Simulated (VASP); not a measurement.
# Absorption of Li3BrO from time-dependent hybrids, part 4 of 5

Wanted: excitation energies of Li3BrO by functional. The cell has space group Pm-3m, a computed entry that need not be the common form of this compound. The start is a computed cell from the Materials Project.

VASP 6.6.1, plane waves and PAW; the level of theory is named at each step.

So far, lowest excitation (eV): step 5 (casida equation on LDA) 4.24.

### 8. Ground state at PBE-EpsX

This step: PBE-EpsX; plane waves and PAW (Br, O, Li_sv) (VASP 6.6.1).

The orbitals come from a self-consistent PBE-EpsX run. A small SIGMA keeps every occupation at zero or full. PBE-EpsX is PBE with a share of exact exchange equal to one over the dielectric constant found above.

INCAR reads:

```
SYSTEM = Li3BrO
PREC = Accurate
ENCUT = 530
EDIFF = 1E-08
NELM = 100
ISMEAR = 0
SIGMA = 0.01
LREAL = .FALSE.
ALGO = Normal
LHFCALC = .TRUE.
AEXX = 0.27
GGA = PE
LASPH = .TRUE.
NBANDS = 17
PRECFOCK = Fast
LORBIT = 11
LWAVE = .TRUE.
LCHARG = .FALSE.
KPAR = 4
```

POSCAR reads:

```
Li3BrO
1.0
    3.9486430000      0.0000000000      0.0000000000
    0.0000000000      3.9486430000      0.0000000000
    0.0000000000      0.0000000000      3.9486430000
Br O Li
1 1 3
Direct
    0.5000000000      0.5000000000      0.5000000000
    0.0000000000      0.0000000000      0.0000000000
    0.5000000000      0.0000000000      0.0000000000
    0.0000000000      0.0000000000      0.5000000000
    0.0000000000      0.5000000000      0.0000000000
```

KPOINTS reads:

```
Automatic mesh
0
Gamma
4 4 4
0 0 0
```

PAW data sets: Br, O and Li_sv (PBE family, release 64).

The run starts from files that an earlier step left in the folder.

The run is started by

```sh
$ mpirun -np 4 vasp_std
```

Log:

```text
[banner, memory and clock lines left out]
running    4 mpi-ranks, on    1 nodes
 distrk:  each k-point on    1 cores,    4 groups
 distr:  one band on    1 cores,    1 groups

 POSCAR found type information on POSCAR BrO Li
 POSCAR found :  3 types and       5 ions
 LDA part: xc-table for (Slater+PW92), standard interpolation
 found WAVECAR, reading the header
 POSCAR, INCAR and KPOINTS ok, starting setup
 FFT: planning ... GRIDC
 FFT: planning ... GRID_SOFT
 FFT: planning ... GRID
 reading WAVECAR
 the WAVECAR file was read successfully
 initial charge from wavefunction
 entering main loop
       N       E                     dE             d eps       ncg     rms          rms(c)
DAV:   1    -0.259715434011E+02   -0.25972E+02   -0.20021E+00   484   0.109E+01    0.150E+00
DAV:   2    -0.259789644312E+02   -0.74210E-02   -0.14658E-01   408   0.316E+00    0.110E+00
DAV:   3    -0.259723602858E+02    0.66041E-02   -0.39243E-02   404   0.124E+00    0.665E-01
DAV:   4    -0.259709961461E+02    0.13641E-02   -0.27249E-03   460   0.379E-01    0.387E-01
DAV:   5    -0.259700382810E+02    0.95787E-03   -0.19887E-03   439   0.335E-01    0.209E-01
DAV:   6    -0.259699296960E+02    0.10858E-03   -0.41320E-04   517   0.146E-01    0.126E-01
DAV:   7    -0.259698701161E+02    0.59580E-04   -0.78932E-05   592   0.628E-02    0.746E-02
DAV:   8    -0.259698594522E+02    0.10664E-04   -0.35076E-05   508   0.386E-02    0.433E-02
DAV:   9    -0.259698572147E+02    0.22375E-05   -0.42560E-06   583   0.181E-02    0.247E-02
DAV:  10    -0.259698567704E+02    0.44428E-06   -0.18677E-06   441   0.127E-02    0.142E-02
DAV:  11    -0.259698569453E+02   -0.17495E-06   -0.49821E-07   548   0.660E-03    0.837E-03
DAV:  12    -0.259698570919E+02   -0.14652E-06   -0.17803E-07   461   0.359E-03    0.497E-03
DAV:  13    -0.259698572069E+02   -0.11507E-06   -0.74470E-08   433   0.231E-03    0.293E-03
DAV:  14    -0.259698572736E+02   -0.66638E-07   -0.19686E-08   296   0.139E-03    0.175E-03
DAV:  15    -0.259698573090E+02   -0.35415E-07   -0.94739E-09   244   0.103E-03    0.105E-03
DAV:  16    -0.259698573283E+02   -0.19354E-07   -0.41899E-09   224   0.712E-04    0.637E-04
DAV:  17    -0.259698573380E+02   -0.96959E-08   -0.20297E-09   216   0.474E-04
   1 F= -.25969857E+02 E0= -.25969857E+02  d E =-.220110E-73
 writing wavefunctions
```

It took 46 s on 4 MPI ranks of Intel Xeon 6975P-C (Granite Rapids), shared host; peak memory 0.72 GiB.

Parts of OUTCAR (step 8):

```text
   k-points           NKPTS =     10   k-points in BZ     NKDIM =     64   number of bands    NBANDS=     17

   NELECT =      22.0000    total number of electrons

  exchange ACFDT corr.  =         0.00000000  see jH, gK, PRB 81, 115126

 E-fermi :   0.6104

 k-point     1 :       0.0000    0.0000    0.0000
  band No.  band energies     occupation
    ...
      7      -2.5466      2.00000
      8      -2.5466      2.00000
      9       0.0956      2.00000
     10       0.0956      2.00000
     11       0.0956      2.00000
     12       7.4984      0.00000
     13       9.0170      0.00000
     14       9.0170      0.00000
     15      14.9931      0.00000
     16      14.9937      0.00000
    ...

 POSITION                                       TOTAL-FORCE (eV/Angst)
 -----------------------------------------------------------------------------------
      1.97432      1.97432      1.97432         0.000000      0.000000      0.000000
      0.00000      0.00000      0.00000         0.000000      0.000000      0.000000
      1.97432      0.00000      0.00000         0.000000      0.000000      0.000000
      0.00000      0.00000      1.97432         0.000000      0.000000      0.000000
      0.00000      1.97432      0.00000         0.000000      0.000000      0.000000
 -----------------------------------------------------------------------------------
    total drift:                                0.000000      0.000000      0.000000

  FREE ENERGIE OF THE ION-ELECTRON SYSTEM (eV)
  ---------------------------------------------------
  free  energy   TOTEN  =       -25.9698573380 eV

  energy  without entropy=      -25.9698573380  energy(sigma->0) =      -25.96985734

[... 7 parts as in an earlier step ...]

[... 9 further parts left out ...]
```

This step gave:

| Quantity | Value |
| --- | --- |
| free energy (TOTEN) | -25.97 eV |
| Fermi energy | 0.6104 eV |
| gap on the k-mesh | 6.794 eV |
| least direct gap on the k-mesh | 6.794 eV |

### 9. Empty bands, functional PBE-EpsX, ε 3.7002

ALGO = Exact diagonalises the converged Hamiltonian in one step, and LOPTICS writes the k-derivatives of the orbitals (WAVEDER), which give the transition dipoles.

INCAR reads:

```
SYSTEM = Li3BrO
PREC = Accurate
ENCUT = 530
ISMEAR = 0
SIGMA = 0.01
LREAL = .FALSE.
LHFCALC = .TRUE.
AEXX = 0.27
GGA = PE
LASPH = .TRUE.
NBANDS = 28
PRECFOCK = Fast
ALGO = Exact
NELM = 1
LWAVE = .TRUE.
LCHARG = .FALSE.
LOPTICS = .TRUE.
NEDOS = 1000
CSHIFT = 0.1
```

POSCAR is that of step 8.

KPOINTS is that of step 8.

The WAVECAR or CHGCAR of an earlier step is read.

The run is started by

```sh
$ mpirun -np 4 vasp_std
```

Log:

```text
[banner, memory and clock lines left out]
running    4 mpi-ranks, on    1 nodes
[...]
LDA part: xc-table for (Slater+PW92), standard interpolation
 found WAVECAR, reading the header
  number of bands has changed, file:    17 present:    28
  trying to continue reading WAVECAR, but it might fail
 POSCAR, INCAR and KPOINTS ok, starting setup
[...]
reading WAVECAR
 random initialization beyond band           17
 the WAVECAR file was read successfully
 initial charge from wavefunction
 entering main loop
       N       E                     dE             d eps       ncg     rms          rms(c)
DIA:   1    -0.259698573485E+02   -0.25970E+02    0.00000E+00     0   0.000E+00
   1 F= -.25969857E+02 E0= -.25969857E+02  d E =-.357316E-13
 writing wavefunctions
 optical routines
 imaginary and real dielectric function
 recalculating local potential from charge density
 direction            1
 direction            2
 direction            3
```

Wall time 4.4 min (4 MPI ranks); peak memory 1.6 GiB.

Parts of OUTCAR (step 9):

```text
  FREE ENERGIE OF THE ION-ELECTRON SYSTEM (eV)
  ---------------------------------------------------
  free  energy   TOTEN  =       -25.9698573485 eV

  energy  without entropy=      -25.9698573485  energy(sigma->0) =      -25.96985735

[... 3 parts as in an earlier step ...]

[... 1 further part left out ...]
[key lines of the parts left out:]
E-fermi :   0.5315
```

### 10. Casida equation on PBE-EpsX

This step: time-dependent PBE-EpsX, Casida form; plane waves and PAW (Br, O, Li_sv) (VASP 6.6.1).

The Casida equation, in the Tamm-Dancoff approximation (ANTIRES = 0), couples the pairs by a local exchange-correlation kernel and by exact exchange, which attracts electron and hole.

INCAR reads:

```
SYSTEM = Li3BrO
PREC = Accurate
ENCUT = 530
ISMEAR = 0
SIGMA = 0.01
LREAL = .FALSE.
LHFCALC = .TRUE.
AEXX = 0.27
GGA = PE
LASPH = .TRUE.
NBANDS = 28
PRECFOCK = Fast
ALGO = TDHF
NBANDSO = 6
NBANDSV = 6
OMEGAMAX = 25
NEDOS = 1000
CSHIFT = 0.1
LWAVE = .FALSE.
LCHARG = .FALSE.
ANTIRES = 0
LFXC = .TRUE.
LADDER = .TRUE.
```

POSCAR is that of step 9.

KPOINTS is that of step 9.

The run starts from files that an earlier step left in the folder.

The run is started by

```sh
$ mpirun -np 4 vasp_std
```

Log:

```text
[banner, memory and clock lines left out]
 POSCAR found type information on POSCAR BrO Li
 POSCAR found :  3 types and       5 ions
|                                                                             |
|           W    W    AA    RRRRR   N    N  II  N    N   GGGG   !!!           |
|           W    W   A  A   R    R  NN   N  II  NN   N  G    G  !!!           |
|           W    W  A    A  R    R  N N  N  II  N N  N  G       !!!           |
|           W WW W  AAAAAA  RRRRR   N  N N  II  N  N N  G  GGG   !            |
|           WW  WW  A    A  R   R   N   NN  II  N   NN  G    G                |
|           W    W  A    A  R    R  N    N  II  N    N   GGGG   !!!           |
|                                                                             |
|     The default for ENCUTGWSOFT is different in this version of VASP.       |
|     please manually set ENCUTGWSOFT =353.333 in the INCAR file.             |
|                                                                             |

 LDA part: xc-table for (Slater+PW92), standard interpolation
 found WAVECAR, reading the header
 POSCAR, INCAR and KPOINTS ok, starting setup
 FFT: planning ... GRIDC
 FFT: planning ... GRID_SOFT
 FFT: planning ... GRID
 reading WAVECAR
 the WAVECAR file was read successfully
 initial charge from wavefunction
 available memory per node:     68.35 GB, setting MAXMEM to     69991

 The Fermi energy was updated, please check that it is located mid-gap
 values below the HOMO (VB) or above the LUMO (CB) will cause erroneous energies
 E-fermi :   3.8800

 the WAVEDER file was read successfully
 responsefunction array rank=     952
 LDA part: xc-table for (Slater+PW92), standard interpolation

 Doing            0  frequencies on each core in blocks of            0
 parallelization over k-points
 Using distributed matrix
 Using distributed eigensolver
 allocating two-electron 4 orbital integral table    6    6    6    6
 BSE setting up matrix
 available memory per node:     68.31 GB, setting MAXMEM to     69951
 Calculate matrix elements of the BSE Hamiltonian:
 Workload is divided into blocks of two-electron 4 orbital integrals computed in
  parallel.
 Each block/integral has dimensions  of (   6,   6,   6,   6) orbitals
 Total number of blocks/integrals:                 2080
 Number of spins:                                     1
 Number of kpoints:                                  64
 Spin channel:                                        1
  Number of blocks of unoccupied bands:               1
  Number of blocks of occupied bands:                 1
 Number of rows/columns of blocks:                   64

                                                        Time (sec)
               Integrals                 Ranks       Real         CPU
  [         1 -        256/      2080]     4         0.76        0.00
  [       257 -        512/      2080]     4         1.49        0.00
  [       513 -        768/      2080]     4         2.25        0.00
  [       769 -       1024/      2080]     4         3.00        0.00
  [      1025 -       1280/      2080]     4         3.75        0.00
  [      1281 -       1536/      2080]     4         4.51        0.00
  [      1537 -       1792/      2080]     4         5.28        0.00
  [      1793 -       2048/      2080]     4         6.05        0.00
  [      2049 -       2080/      2080]     4         6.15        0.00

[... 3 parts as in an earlier step ...]
```

Elapsed: 10 s, on 4 MPI ranks; peak memory 0.9 GiB.

From OUTCAR (step 10):

```text
   NELECT =      22.0000    total number of electrons

 E-fermi :   3.8800

[... 8 parts as in an earlier step ...]

[... 2 further parts left out ...]
```

Numbers from this step:

```yaml
lowest_excitation: 6.069 eV
direct_gap_less_the_lowest_excitation: 0.7249 eV
```

The imaginary dielectric function, xx has structure finer than the step of the table below, so its rows give means over 0.5 eV, whole bins alone (the curve runs from 0 to 25 eV). Peaks (eV: height): 6.68: 4.17, 7.06: 6.08, 7.63: 12.6, 8.38: 10.4, 9.83: 3.60, 12.34: 2.90, 14.46: 6.83.

From 6 filled and 6 empty bands alone, without any pair above OMEGAMAX = 25 eV, so strength is missing wherever others contribute; lines are broadened by CSHIFT, which also makes the tail under the first line. The imaginary dielectric function, xx by photon energy; means over each step:

| photon energy (eV) | imaginary dielectric function, xx |
| --- | --- |
| 0.5 | 0.00251 |
| 1.0 | 0.00511 |
| 1.5 | 0.00802 |
| 2.0 | 0.0114 |
| 2.5 | 0.0154 |
| 3.0 | 0.0206 |
| 3.5 | 0.0275 |
| 4.0 | 0.0377 |
| 4.5 | 0.0539 |
| 5.0 | 0.0848 |
| 5.5 | 0.179 |
| 6.0 | 1.12 |
| 6.5 | 2.01 |
| 7.0 | 3.76 |
| 7.5 | 6.17 |
| 8.0 | 3.44 |
| 8.5 | 7.54 |
| 9.0 | 2.81 |
| 9.5 | 2.22 |
| 10.0 | 3.01 |
| 10.5 | 1.84 |
| 11.0 | 1.87 |
| 11.5 | 1.93 |
| 12.0 | 1.37 |
| 12.5 | 1.99 |
| 13.0 | 1.67 |
| 13.5 | 1.56 |
| 14.0 | 2.83 |
| 14.5 | 4.51 |
| 15.0 | 0.537 |
| 15.5 | 0.207 |
| 16.0 | 0.102 |
| 16.5 | 0.223 |
| 17.0 | 0.115 |
| 17.5 | 0.0333 |
| 18.0 | 0.0231 |
| 18.5 | 0.0180 |
| 19.0 | 0.0148 |
| 19.5 | 0.0124 |
| 20.0 | 0.0106 |
| 20.5 | 0.00919 |
| 21.0 | 0.00804 |
| 21.5 | 0.00710 |
| 22.0 | 0.00634 |
| 22.5 | 0.00569 |
| 23.0 | 0.00514 |
| 23.5 | 0.00466 |
| 24.0 | 0.00426 |
| 24.5 | 0.00387 |

Some of the lowest 40 states alone, with states under 2.5 meV apart joined, scaled to the strongest line shown. Lines of the exciton spectrum (strongest = 100):

| position (eV) | lines merged | oscillator strength |
| --- | --- | --- |
| 6.069 | 3 | 0.0 |
| 6.075 | 3 | 33 |
| 6.663 | 3 | 63 |
| 7.089 | 3 | 100 |
| 7.097 | 5 | 0.0 |
| 7.129 | 1 | 0.0 |
| 7.161 | 3 | 0.0 |
| 7.197 | 2 | 0.0 |
| 7.215 | 1 | 0.0 |
| 7.218 | 2 | 0.0 |
| 7.256 | 3 | 6.1 |
| 7.271 | 3 | 0.0 |
| 7.281 | 1 | 0.0 |
| 7.294 | 2 | 0.0 |
| 7.301 | 1 | 0.0 |
| 7.448 | 3 | 0.0 |

The lowest excitation lies at 6.069 eV, -725 meV against the direct gap of these orbitals. It is dark; the first state with over 2 % of the strongest strength among the lowest 40 lies at 6.075 eV. No second mesh in this session tests these energies, peaks and heights, and most of the distance from the gap can be the mesh's own exchange term.

### 11. Ground state at PBE0

This step: PBE0; plane waves and PAW (Br, O, Li_sv) (VASP 6.6.1).

Many-body steps start from the orbitals of a self-consistent run, here PBE0. EDIFF is tight for accurate orbitals, and a narrow smearing avoids fractional occupations.

INCAR reads:

```
SYSTEM = Li3BrO
PREC = Accurate
ENCUT = 530
EDIFF = 1E-08
NELM = 100
ISMEAR = 0
SIGMA = 0.01
LREAL = .FALSE.
ALGO = Normal
LHFCALC = .TRUE.
AEXX = 0.25
GGA = PE
LASPH = .TRUE.
NBANDS = 17
PRECFOCK = Fast
LORBIT = 11
LWAVE = .TRUE.
LCHARG = .FALSE.
KPAR = 4
```

POSCAR is that of step 10.

KPOINTS is that of step 10.

The run is started by

```sh
$ mpirun -np 4 vasp_std
```

Log:

```text
[... set-up lines as in an earlier step ...]
 entering main loop
       N       E                     dE             d eps       ncg     rms          rms(c)
DAV:   1    -0.255897622716E+02   -0.25590E+02   -0.18936E+00   484   0.104E+01    0.147E+00
DAV:   2    -0.255936539154E+02   -0.38916E-02   -0.13875E-01   408   0.308E+00    0.106E+00
DAV:   3    -0.255880365917E+02    0.56173E-02   -0.36190E-02   405   0.117E+00    0.640E-01
DAV:   4    -0.255866196950E+02    0.14169E-02   -0.22787E-03   483   0.362E-01    0.368E-01
DAV:   5    -0.255858084202E+02    0.81127E-03   -0.16686E-03   433   0.306E-01    0.201E-01
DAV:   6    -0.255856987709E+02    0.10965E-03   -0.32004E-04   518   0.131E-01    0.122E-01
DAV:   7    -0.255856461276E+02    0.52643E-04   -0.78917E-05   568   0.613E-02    0.720E-02
DAV:   8    -0.255856373313E+02    0.87964E-05   -0.26766E-05   541   0.355E-02    0.416E-02
DAV:   9    -0.255856352928E+02    0.20384E-05   -0.35497E-06   541   0.170E-02    0.238E-02
DAV:  10    -0.255856350803E+02    0.21248E-06   -0.15759E-06   500   0.117E-02    0.138E-02
DAV:  11    -0.255856352815E+02   -0.20113E-06   -0.39964E-07   528   0.593E-03    0.813E-03
DAV:  12    -0.255856354534E+02   -0.17195E-06   -0.16429E-07   439   0.348E-03    0.482E-03
DAV:  13    -0.255856355734E+02   -0.11994E-06   -0.60821E-08   430   0.220E-03    0.285E-03
DAV:  14    -0.255856356418E+02   -0.68436E-07   -0.18404E-08   312   0.137E-03    0.170E-03
DAV:  15    -0.255856356778E+02   -0.35977E-07   -0.88616E-09   234   0.100E-03    0.102E-03
DAV:  16    -0.255856356975E+02   -0.19716E-07   -0.39452E-09   226   0.685E-04    0.622E-04
DAV:  17    -0.255856357069E+02   -0.94014E-08   -0.19971E-09   216   0.467E-04
   1 F= -.25585636E+02 E0= -.25585636E+02  d E =-.370532E-23
 writing wavefunctions
```

Run time: 45 s. Hardware: 4 MPI ranks; peak memory 0.68 GiB; 2.3 min of CPU time.

OUTCAR, selected parts (step 11):

```text
   NELECT =      22.0000    total number of electrons

 E-fermi :   0.6724

 k-point     1 :       0.0000    0.0000    0.0000
  band No.  band energies     occupation
    ...
      7      -2.4233      2.00000
      8      -2.4233      2.00000
      9       0.2139      2.00000
     10       0.2139      2.00000
     11       0.2139      2.00000
     12       7.4375      0.00000
     13       8.9616      0.00000
     14       8.9616      0.00000
     15      14.8995      0.00000
     16      14.9000      0.00000
    ...

 POSITION                                       TOTAL-FORCE (eV/Angst)
 -----------------------------------------------------------------------------------
      1.97432      1.97432      1.97432         0.000000      0.000000      0.000000
      0.00000      0.00000      0.00000         0.000000      0.000000      0.000000
      1.97432      0.00000      0.00000         0.000000      0.000000      0.000000
      0.00000      0.00000      1.97432         0.000000      0.000000      0.000000
      0.00000      1.97432      0.00000         0.000000      0.000000      0.000000
 -----------------------------------------------------------------------------------
    total drift:                               -0.000000     -0.000000     -0.000000

  FREE ENERGIE OF THE ION-ELECTRON SYSTEM (eV)
  ---------------------------------------------------
  free  energy   TOTEN  =       -25.5856357069 eV

  energy  without entropy=      -25.5856357069  energy(sigma->0) =      -25.58563571

[... 9 parts as in an earlier step ...]

[... 9 further parts left out ...]
```

This step gave:

```
free energy (TOTEN)            : -25.59 eV
Fermi energy                   : 0.6724 eV
gap on the k-mesh              : 6.615 eV
least direct gap on the k-mesh : 6.615 eV
```

### 12. Empty bands, functional PBE0

ALGO = Exact diagonalises the converged Hamiltonian in one step, and LOPTICS writes the k-derivatives of the orbitals (WAVEDER), which give the transition dipoles.

INCAR reads:

```
SYSTEM = Li3BrO
PREC = Accurate
ENCUT = 530
ISMEAR = 0
SIGMA = 0.01
LREAL = .FALSE.
LHFCALC = .TRUE.
AEXX = 0.25
GGA = PE
LASPH = .TRUE.
NBANDS = 28
PRECFOCK = Fast
ALGO = Exact
NELM = 1
LWAVE = .TRUE.
LCHARG = .FALSE.
LOPTICS = .TRUE.
NEDOS = 1000
CSHIFT = 0.1
```

POSCAR is that of step 11.

KPOINTS is that of step 11.

The run starts from files that an earlier step left in the folder.

The run is started by

```sh
$ mpirun -np 4 vasp_std
```

Log:

```text
[... set-up lines as in an earlier step ...]
 entering main loop
       N       E                     dE             d eps       ncg     rms          rms(c)
DIA:   1    -0.255856357180E+02   -0.25586E+02    0.00000E+00     0   0.000E+00
   1 F= -.25585636E+02 E0= -.25585636E+02  d E =-.281547E-12
 writing wavefunctions
 optical routines
 imaginary and real dielectric function
 recalculating local potential from charge density
 direction            1
 direction            2
 direction            3
```

Wall time 4.4 min (4 MPI ranks); peak memory 1.6 GiB; 14 min of CPU time.

OUTCAR, selected parts (step 12):

```text
 POSITION                                       TOTAL-FORCE (eV/Angst)
 -----------------------------------------------------------------------------------
      1.97432      1.97432      1.97432         0.000000      0.000000      0.000000
      0.00000      0.00000      0.00000         0.000000      0.000000      0.000000
      1.97432      0.00000      0.00000         0.000000      0.000000      0.000000
      0.00000      0.00000      1.97432         0.000000      0.000000      0.000000
      0.00000      1.97432      0.00000         0.000000      0.000000      0.000000
 -----------------------------------------------------------------------------------
    total drift:                               -0.000000      0.000000      0.000000

  FREE ENERGIE OF THE ION-ELECTRON SYSTEM (eV)
  ---------------------------------------------------
  free  energy   TOTEN  =       -25.5856357180 eV

  energy  without entropy=      -25.5856357180  energy(sigma->0) =      -25.58563572

[... 2 parts as in an earlier step ...]

[... 1 further part left out ...]
[key lines of the parts left out:]
E-fermi :   0.6505
```

[end of part 4 of 5]

[Lines on the potential files, build, host, timing and source positions are cut from VASP's logs without a mark.]

[Logs are printed without paths, hosts, clocks, repeated set-up lines and the standing remarks that a program may print on its own settings, such as how far it seeks lower states.]

[Hosts, paths, dates, database ids (printed as entryN), source tags and the programs' standing remarks are cut or masked in the printed files.]

[Pressures printed for these runs are not shown converged in the cutoff: they can be off by several GPa and have the wrong sign.]

[In band tables of VASP the shares of atoms and orbitals are scaled to a sum of 1 inside the atoms' spheres.]
